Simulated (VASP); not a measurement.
# VSe2 under strain, part 3 of 7

Aim: follow the pressure of VSe2 through compression, expansion and shear. All runs use PBEsol. Left out of this account: 1 further run (fields: a reference on another mesh). The start is a computed cell from the Materials Project.

VASP 6.6.1; PBEsol, spin-polarised from a ferromagnetic start (one magnetic atom a cell); plane waves and PAW (V_sv, Se).

Still holding for the runs below: The cell holds one magnetic atom, so no antiferromagnetic order fits into it. Spin-orbit coupling is off here; it would split degenerate levels.

So far, pressure (GPa): step 2 (bands, cell as listed) -4.90; step 3 (cell volume +4.0 %) -7.30.

## 4. Bands, volume times 1.08

The cell is expanded evenly, with fractional positions held.

Contents of INCAR:

```
SYSTEM = VSe2
PREC = Accurate
ENCUT = 400
EDIFF = 1E-06
NELM = 100
ISMEAR = -1
SIGMA = 0.05
LREAL = .FALSE.
ALGO = Normal
GGA = PS
NBANDS = 29
ISPIN = 2
MAGMOM = 2 0 0
LASPH = .TRUE.
LMAXMIX = 4
LORBIT = 11
LWAVE = .FALSE.
LCHARG = .FALSE.
KPAR = 4
```

Contents of POSCAR:

```
VSe2
1.0
    3.5153438129      0.0000000000      0.0000000000
   -1.7576719064      3.0443770450      0.0000000000
    0.0000000000      0.0000000000      6.5147085331
V Se
1 2
Direct
    0.0000000000      0.0000000000      0.0000000000
    0.6666666700      0.3333333300      0.7587290600
    0.3333333300      0.6666666700      0.2412709400
```

Contents of KPOINTS:

```
Automatic mesh
0
Gamma
10 10 5
0 0 0
```

Contents of KPOINTS_OPT:

```
Line mode
16
Line-mode
Reciprocal
  0.00000000   0.00000000   0.00000000 GAMMA
  0.50000000   0.00000000   0.00000000 M

  0.50000000   0.00000000   0.00000000 M
  0.33333333   0.33333333   0.00000000 K

  0.33333333   0.33333333   0.00000000 K
  0.00000000   0.00000000   0.00000000 GAMMA

  0.00000000   0.00000000   0.00000000 GAMMA
  0.00000000   0.00000000   0.50000000 A

  0.00000000   0.00000000   0.50000000 A
  0.50000000   0.00000000   0.50000000 L

  0.50000000   0.00000000   0.50000000 L
  0.33333333   0.33333333   0.50000000 H

  0.33333333   0.33333333   0.50000000 H
  0.00000000   0.00000000   0.50000000 A

  0.50000000   0.00000000   0.50000000 L
  0.50000000   0.00000000   0.00000000 M

  0.33333333   0.33333333   0.00000000 K
  0.33333333   0.33333333   0.50000000 H
```

The projector-augmented-wave data sets are V_sv and Se (PBE family, release 64).

The run is started by

```
mpirun -np 4 vasp_std
```

The log of the run:

```text
[... set-up lines as in an earlier step ...]
 entering main loop
       N       E                     dE             d eps       ncg     rms          rms(c)
DAV:   1     0.163875590376E+03    0.16388E+03   -0.97721E+03  7048   0.654E+02
DAV:   2    -0.141255887431E+02   -0.17800E+03   -0.17023E+03  7400   0.213E+02
DAV:   3    -0.223347211024E+02   -0.82091E+01   -0.81341E+01  8222   0.465E+01
DAV:   4    -0.223953076297E+02   -0.60587E-01   -0.60567E-01  7660   0.431E+00
DAV:   5    -0.223956452253E+02   -0.33760E-03   -0.33759E-03  7869   0.351E-01    0.193E+01
DAV:   6    -0.270699963618E+02   -0.46744E+01   -0.73382E+01  7372   0.350E+01    0.316E+01
DAV:   7    -0.201994749074E+02    0.68705E+01   -0.10760E+02  7868   0.409E+01    0.962E+00
DAV:   8    -0.193471302343E+02    0.85234E+00   -0.19324E+00  7516   0.641E+00    0.440E+00
DAV:   9    -0.191791973162E+02    0.16793E+00   -0.55689E-01  7715   0.316E+00    0.151E+00
DAV:  10    -0.191752076612E+02    0.39897E-02   -0.65282E-02  7595   0.106E+00    0.892E-01
DAV:  11    -0.191832017526E+02   -0.79941E-02   -0.48128E-02  7507   0.663E-01    0.295E-01
DAV:  12    -0.191847370298E+02   -0.15353E-02   -0.38931E-03  7430   0.236E-01    0.271E-01
DAV:  13    -0.191860764363E+02   -0.13394E-02   -0.44124E-03  7473   0.205E-01    0.167E-01
DAV:  14    -0.191863107653E+02   -0.23433E-03   -0.12562E-03  7708   0.115E-01    0.820E-02
DAV:  15    -0.191863380043E+02   -0.27239E-04   -0.21311E-04  7395   0.625E-02    0.263E-02
DAV:  16    -0.191863373371E+02    0.66717E-06   -0.30977E-05  7760   0.228E-02    0.104E-02
DAV:  17    -0.191863364435E+02    0.89360E-06   -0.34930E-06  5999   0.638E-03
   1 F= -.19186336E+02 E0= -.19180029E+02  d E =-.126155E-01  mag=     0.9795
 Start KPOINTS_OPT (optional k-point list driver)
k-point batch [1-58\144]
       N       E                     dE             ncg
DAV:   1    -0.101209156287E+05   -0.36138E+05     7240
DAV:   2    -0.198562914788E+05   -0.97354E+04     7534
DAV:   3    -0.202638591203E+05   -0.40757E+03     7949
DAV:   4    -0.202669018504E+05   -0.30427E+01     7727
DAV:   5    -0.202669211889E+05   -0.19339E-01     7793
DAV:   6    -0.202669214373E+05   -0.24833E-03     7880
DAV:   7    -0.202669214413E+05   -0.40055E-05     6476
DAV:   8    -0.202669214415E+05   -0.24821E-06     5390
[...]
k-point batch [117-144\144]
       N       E                     dE             ncg
DAV:   1     0.136798321021E+05   -0.27528E+05     3560
DAV:   2     0.916827828685E+04   -0.45116E+04     3658
DAV:   3     0.896760810063E+04   -0.20067E+03     3914
DAV:   4     0.896618044442E+04   -0.14277E+01     3644
DAV:   5     0.896617182841E+04   -0.86160E-02     3776
DAV:   6     0.896617172050E+04   -0.10791E-03     3791
DAV:   7     0.896617171878E+04   -0.17212E-05     3115
DAV:   8     0.896617171868E+04   -0.10064E-06     2539
```

Wall time 40 s (4 MPI ranks of Intel Xeon 6975P-C (Granite Rapids), shared host); peak memory 1.3 GiB.

From OUTCAR (step 4):

```text
  LATTYP: Found a hexagonal cell.
 ALAT       =     3.5153438129
 C/A-ratio  =     1.8532208739

The static configuration has the point symmetry D_3d.

 Found     58 irreducible k-points:

   ENCUT  =  400.0 eV  29.40 Ry    5.42 a.u.   5.73  5.73 10.62*2*pi/ulx,y,z

   NELECT =      25.0000    total number of electrons

 E-fermi :   3.7692

 spin component 1
 k-point     1 :       0.0000    0.0000    0.0000
  band No.  band energies     occupation
    ...
      9       1.3542      1.00000
     10       3.1564      1.00000
     11       3.1564      1.00000
     12       3.2953      0.99992
     13       3.3162      0.99988
     14       4.3339      0.00001
     15       4.3339      0.00001
     16       6.4642      0.00000
     17       6.4642      0.00000
     18       8.7394      0.00000
    ...

 k-point     2 :       0.1000   -0.0000    0.0000
  band No.  band energies     occupation
    ...
      9       1.3891      1.00000
     10       2.7318      1.00000
     11       2.9654      1.00000
     12       3.2423      0.99997
     13       3.3857      0.99953
     14       4.0955      0.00146
     15       4.4024      0.00000
     16       6.0286      0.00000
     17       6.3873      0.00000
     18       9.2992      0.00000
    ...

 k-point     3 :       0.2000   -0.0000    0.0000
  band No.  band energies     occupation
    ...
      9       1.4533      1.00000
     10       1.4845      1.00000
     11       2.6432      1.00000
     12       3.0992      1.00000
     13       3.1637      0.99999
     14       4.0443      0.00406
     15       4.3800      0.00000
     16       5.7316      0.00000
     17       6.2997      0.00000
     18      10.1448      0.00000
    ...

 k-point     4 :       0.3000   -0.0000    0.0000
  band No.  band energies     occupation
    ...
      9       0.3394      1.00000
     10       1.4397      1.00000
     11       2.3627      1.00000
     12       2.4879      1.00000
     13       3.0383      1.00000
     14       4.1461      0.00053
     15       4.1634      0.00038
     16       5.9474      0.00000
     17       6.3183      0.00000
     18      10.0728      0.00000
    ...

  Total       -4.1912009     -4.1912009     -3.3954971     -0.0000000      0.0000000      0.0000000
  in kB      -96.3136472    -96.3136472    -78.0284016     -0.0000000      0.0000000      0.0000000
  external PRESSURE =     -90.2185654 kB  Pullay stress =       0.0000000 kB

  energy-cutoff  :      400.00
  volume of cell :       69.72
      direct lattice vectors                 reciprocal lattice vectors
     3.515343813  0.000000000  0.000000000     0.284467197  0.164237213  0.000000000
    -1.757671906  3.044377045  0.000000000     0.000000000  0.328474425  0.000000000
     0.000000000  0.000000000  6.514708533     0.000000000  0.000000000  0.153498809

 POSITION                                       TOTAL-FORCE (eV/Angst)
 -----------------------------------------------------------------------------------
      0.00000      0.00000      0.00000         0.000000      0.000000      0.000000
      1.75767      1.01479      4.94290         0.000000     -0.000000      0.864541
     -0.00000      2.02958      1.57181        -0.000000      0.000000     -0.864541
 -----------------------------------------------------------------------------------
    total drift:                               -0.000000     -0.000000     -0.000000

  FREE ENERGIE OF THE ION-ELECTRON SYSTEM (eV)
  ---------------------------------------------------
  free  energy   TOTEN  =       -19.1863364435 eV

  energy  without entropy=      -19.1737209692  energy(sigma->0) =      -19.18002871

 total charge
# of ion       s       p       d       tot
------------------------------------------
    1        2.227   6.177   2.927  11.330
    2        1.479   2.276   0.036   3.790
    3        1.479   2.276   0.036   3.790
--------------------------------------------------
tot          5.185  10.728   2.998  18.911

 magnetization (x)
# of ion       s       p       d       tot
------------------------------------------
    1        0.016   0.007   1.099   1.122
    2       -0.002  -0.103   0.005  -0.100
    3       -0.002  -0.103   0.005  -0.100
--------------------------------------------------
tot          0.013  -0.199   1.109   0.923

[... 3 parts as in an earlier step ...]

[... 11 further parts left out ...]
```

Numbers from this step:

```yaml
free_energy_toten: -19.19 eV
energy_at_zero_smearing: -19.18 eV
fermi_energy: 3.769 eV
pressure: -9.022 GPa
moment_of_the_cell_from_the_last_line_of_the_log: 0.9795 μB
```

Spin moment in the PAW sphere by atom:

| atom | spin moment in the PAW sphere (μB) |
| --- | --- |
| V1 | 1.12 |
| Se2 | -0.10 |
| Se3 | -0.10 |

Spin up. Electronic bands along the path, in eV, zero at the Fermi level; v1 is the highest filled band, c1 the lowest empty one:

| point | v4 | v3 | v2 | v1 | c1 | c2 | c3 | c4 |
| --- | --- | --- | --- | --- | --- | --- | --- | --- |
| Γ | -0.61 | -0.61 | -0.47 | -0.45 | 0.56 | 0.56 | 2.69 | 2.69 |
| 0.47 of the way | -2.31 | -1.21 | -0.88 | -0.66 | 0.30 | 0.55 | 2.01 | 2.53 |
| M | -2.50 | -2.48 | -1.19 | -0.84 | 0.05 | 0.44 | 2.28 | 2.62 |
| 0.47 of the way | -2.78 | -2.47 | -2.35 | -0.16 | 0.16 | 0.40 | 1.86 | 2.16 |
| K | -2.70 | -2.63 | -2.63 | -0.01 | 0.37 | 0.37 | 1.67 | 1.67 |
| 0.47 of the way | -2.43 | -2.16 | -1.24 | -0.45 | 0.37 | 0.56 | 1.62 | 2.53 |
| Γ | -0.61 | -0.61 | -0.47 | -0.45 | 0.56 | 0.56 | 2.69 | 2.69 |
| 0.53 of the way | -1.63 | -0.61 | -0.61 | -0.07 | 0.51 | 0.51 | 2.77 | 2.77 |
| A | -2.40 | -0.62 | -0.62 | -0.02 | 0.47 | 0.47 | 2.83 | 2.83 |
| 0.47 of the way | -2.32 | -1.53 | -1.20 | -0.59 | 0.62 | 0.64 | 1.54 | 2.42 |
| L | -2.55 | -1.62 | -1.02 | -1.01 | 0.05 | 0.42 | 2.36 | 2.70 |
| 0.47 of the way | -2.77 | -2.26 | -1.89 | -0.35 | 0.15 | 0.33 | 1.96 | 2.66 |
| H | -3.06 | -2.39 | -2.39 | 0.00 | 0.15 | 0.15 | 2.25 | 2.25 |
| 0.47 of the way | -2.34 | -2.22 | -1.50 | -0.33 | 0.21 | 0.63 | 1.77 | 1.98 |
| A | -2.40 | -0.62 | -0.62 | -0.02 | 0.47 | 0.47 | 2.83 | 2.83 |
| jump to L | -2.55 | -1.62 | -1.02 | -1.01 | 0.05 | 0.42 | 2.36 | 2.70 |
| 0.47 of the way | -2.52 | -2.02 | -1.09 | -0.90 | 0.05 | 0.43 | 2.48 | 2.52 |
| M | -2.50 | -2.48 | -1.19 | -0.84 | 0.05 | 0.44 | 2.28 | 2.62 |
| jump to K | -2.70 | -2.63 | -2.63 | -0.01 | 0.37 | 0.37 | 1.67 | 1.67 |
| 0.47 of the way | -2.85 | -2.51 | -2.51 | 0.00 | 0.26 | 0.26 | 1.92 | 1.92 |
| H | -3.06 | -2.39 | -2.39 | 0.00 | 0.15 | 0.15 | 2.25 | 2.25 |

Of the projections kept (V, Se), the largest for each band there; the rest of the weight can lie on other orbitals:

| point | v4 | v3 | v2 | v1 | c1 | c2 | c3 | c4 |
| --- | --- | --- | --- | --- | --- | --- | --- | --- |
| Γ | V 0.98 | V 0.98 | Se 0.97 | V 0.93 | Se 0.97 | Se 0.97 | Se 0.52 | Se 0.52 |
| M | Se 0.92 | V 0.60 | Se 0.92 | V 0.86 | V 1.00 | V 0.96 | V 0.78 | V 0.58 |
| K | Se 0.89 | Se 0.61 | Se 0.61 | V 0.97 | V 0.87 | V 0.87 | V 0.81 | V 0.81 |
| Γ | V 0.98 | V 0.98 | Se 0.97 | V 0.93 | Se 0.97 | Se 0.97 | Se 0.52 | Se 0.52 |
| A | V 0.67 | V 0.98 | V 0.98 | V 0.86 | Se 0.97 | Se 0.97 | Se 0.52 | Se 0.52 |
| L | V 0.58 | Se 0.92 | V 0.90 | Se 0.92 | V 1.00 | V 0.96 | V 0.61 | V 0.72 |

Spin down. Electronic bands along the path, in eV, zero at the Fermi level; # counts the bands kept:

| point | #3 | #4 | #5 | #6 | #7 | #8 | #9 | #10 |
| --- | --- | --- | --- | --- | --- | --- | --- | --- |
| Γ | -2.08 | -0.54 | 0.44 | 0.44 | 0.50 | 0.50 | 0.60 | 2.97 |
| 0.47 of the way | -2.59 | -2.04 | -0.85 | -0.82 | 0.33 | 1.25 | 1.26 | 2.44 |
| M | -2.68 | -2.51 | -2.19 | -1.25 | 0.08 | 1.18 | 1.61 | 2.78 |
| 0.47 of the way | -2.69 | -2.66 | -2.37 | -2.27 | 0.73 | 1.21 | 1.52 | 2.40 |
| K | -3.91 | -2.72 | -2.49 | -2.49 | 1.15 | 1.38 | 1.38 | 2.20 |
| 0.47 of the way | -3.33 | -2.26 | -1.91 | -1.12 | 0.61 | 1.25 | 1.46 | 2.08 |
| Γ | -2.08 | -0.54 | 0.44 | 0.44 | 0.50 | 0.50 | 0.60 | 2.97 |
| 0.53 of the way | -2.07 | -1.60 | 0.39 | 0.39 | 0.49 | 0.49 | 0.92 | 3.04 |
| A | -2.06 | -2.06 | 0.35 | 0.35 | 0.49 | 0.49 | 1.02 | 3.10 |
| 0.47 of the way | -2.45 | -2.05 | -1.53 | -0.81 | 0.37 | 1.31 | 1.51 | 2.08 |
| L | -2.70 | -2.28 | -1.63 | -1.08 | -0.09 | 1.17 | 1.58 | 2.80 |
| 0.47 of the way | -2.77 | -2.60 | -2.12 | -1.84 | 0.51 | 1.23 | 1.47 | 2.43 |
| H | -3.97 | -3.08 | -2.21 | -2.21 | 1.15 | 1.17 | 1.17 | 2.73 |
| 0.47 of the way | -2.72 | -2.16 | -1.94 | -1.51 | 0.75 | 0.94 | 1.60 | 2.24 |
| A | -2.06 | -2.06 | 0.35 | 0.35 | 0.49 | 0.49 | 1.02 | 3.10 |
| jump to L | -2.70 | -2.28 | -1.63 | -1.08 | -0.09 | 1.17 | 1.58 | 2.80 |
| 0.47 of the way | -2.74 | -2.25 | -1.98 | -1.15 | 0.01 | 1.18 | 1.59 | 2.91 |
| M | -2.68 | -2.51 | -2.19 | -1.25 | 0.08 | 1.18 | 1.61 | 2.78 |
| jump to K | -3.91 | -2.72 | -2.49 | -2.49 | 1.15 | 1.38 | 1.38 | 2.20 |
| 0.47 of the way | -4.00 | -2.87 | -2.36 | -2.36 | 1.15 | 1.27 | 1.27 | 2.43 |
| H | -3.97 | -3.08 | -2.21 | -2.21 | 1.15 | 1.17 | 1.17 | 2.73 |

Of the projections kept (V, Se), the largest for each band there; the rest of the weight can lie on other orbitals:

| point | #3 | #4 | #5 | #6 | #7 | #8 | #9 | #10 |
| --- | --- | --- | --- | --- | --- | --- | --- | --- |
| Γ | V 0.58 | Se 0.97 | Se 0.97 | Se 0.97 | V 0.98 | V 0.98 | V 0.93 | V 0.55 |
| M | Se 0.57 | Se 0.92 | V 0.50 | Se 0.93 | V 0.87 | V 1.00 | V 0.97 | V 0.82 |
| K | Se 0.72 | Se 0.90 | Se 0.69 | Se 0.69 | V 0.97 | V 0.89 | V 0.89 | V 0.85 |
| Γ | V 0.58 | Se 0.97 | Se 0.97 | Se 0.97 | V 0.98 | V 0.98 | V 0.93 | V 0.55 |
| A | V 0.59 | V 0.59 | Se 0.98 | Se 0.98 | V 0.98 | V 0.98 | V 0.88 | V 0.54 |
| L | Se 0.58 | Se 0.52 | Se 0.92 | Se 0.93 | V 0.91 | V 1.00 | V 0.97 | V 0.69 |

Force by atom:

| atom | x (eV/Å) | y (eV/Å) | z (eV/Å) | size |
| --- | --- | --- | --- | --- |
| V1 | 0.000 | 0.000 | 0.000 | 0.000 |
| Se2 | 0.000 | 0.000 | 0.865 | 0.865 |
| Se3 | 0.000 | 0.000 | -0.865 | 0.865 |

 The pressure is -9.02 GPa.

Between step 2 and this run (cell volume +8.0 %) the value for the pressure moves from -4.90 GPa to -9.02 GPa.

(Continued in part 4 of 7.)

[Lines on the potential files, build, host, timing and source positions are cut from VASP's logs without a mark.]

[Logs are printed without paths, hosts, clocks, repeated set-up lines and the standing remarks that a program may print on its own settings, such as how far it seeks lower states.]

[Hosts, paths, dates, database ids (printed as entryN), source tags and the programs' standing remarks are cut or masked in the printed files.]

[A measured line is paired with the nearest computed mode of its activity, which favours agreement.]

[In band tables of VASP the shares of atoms and orbitals are scaled to a sum of 1 inside the atoms' spheres.]
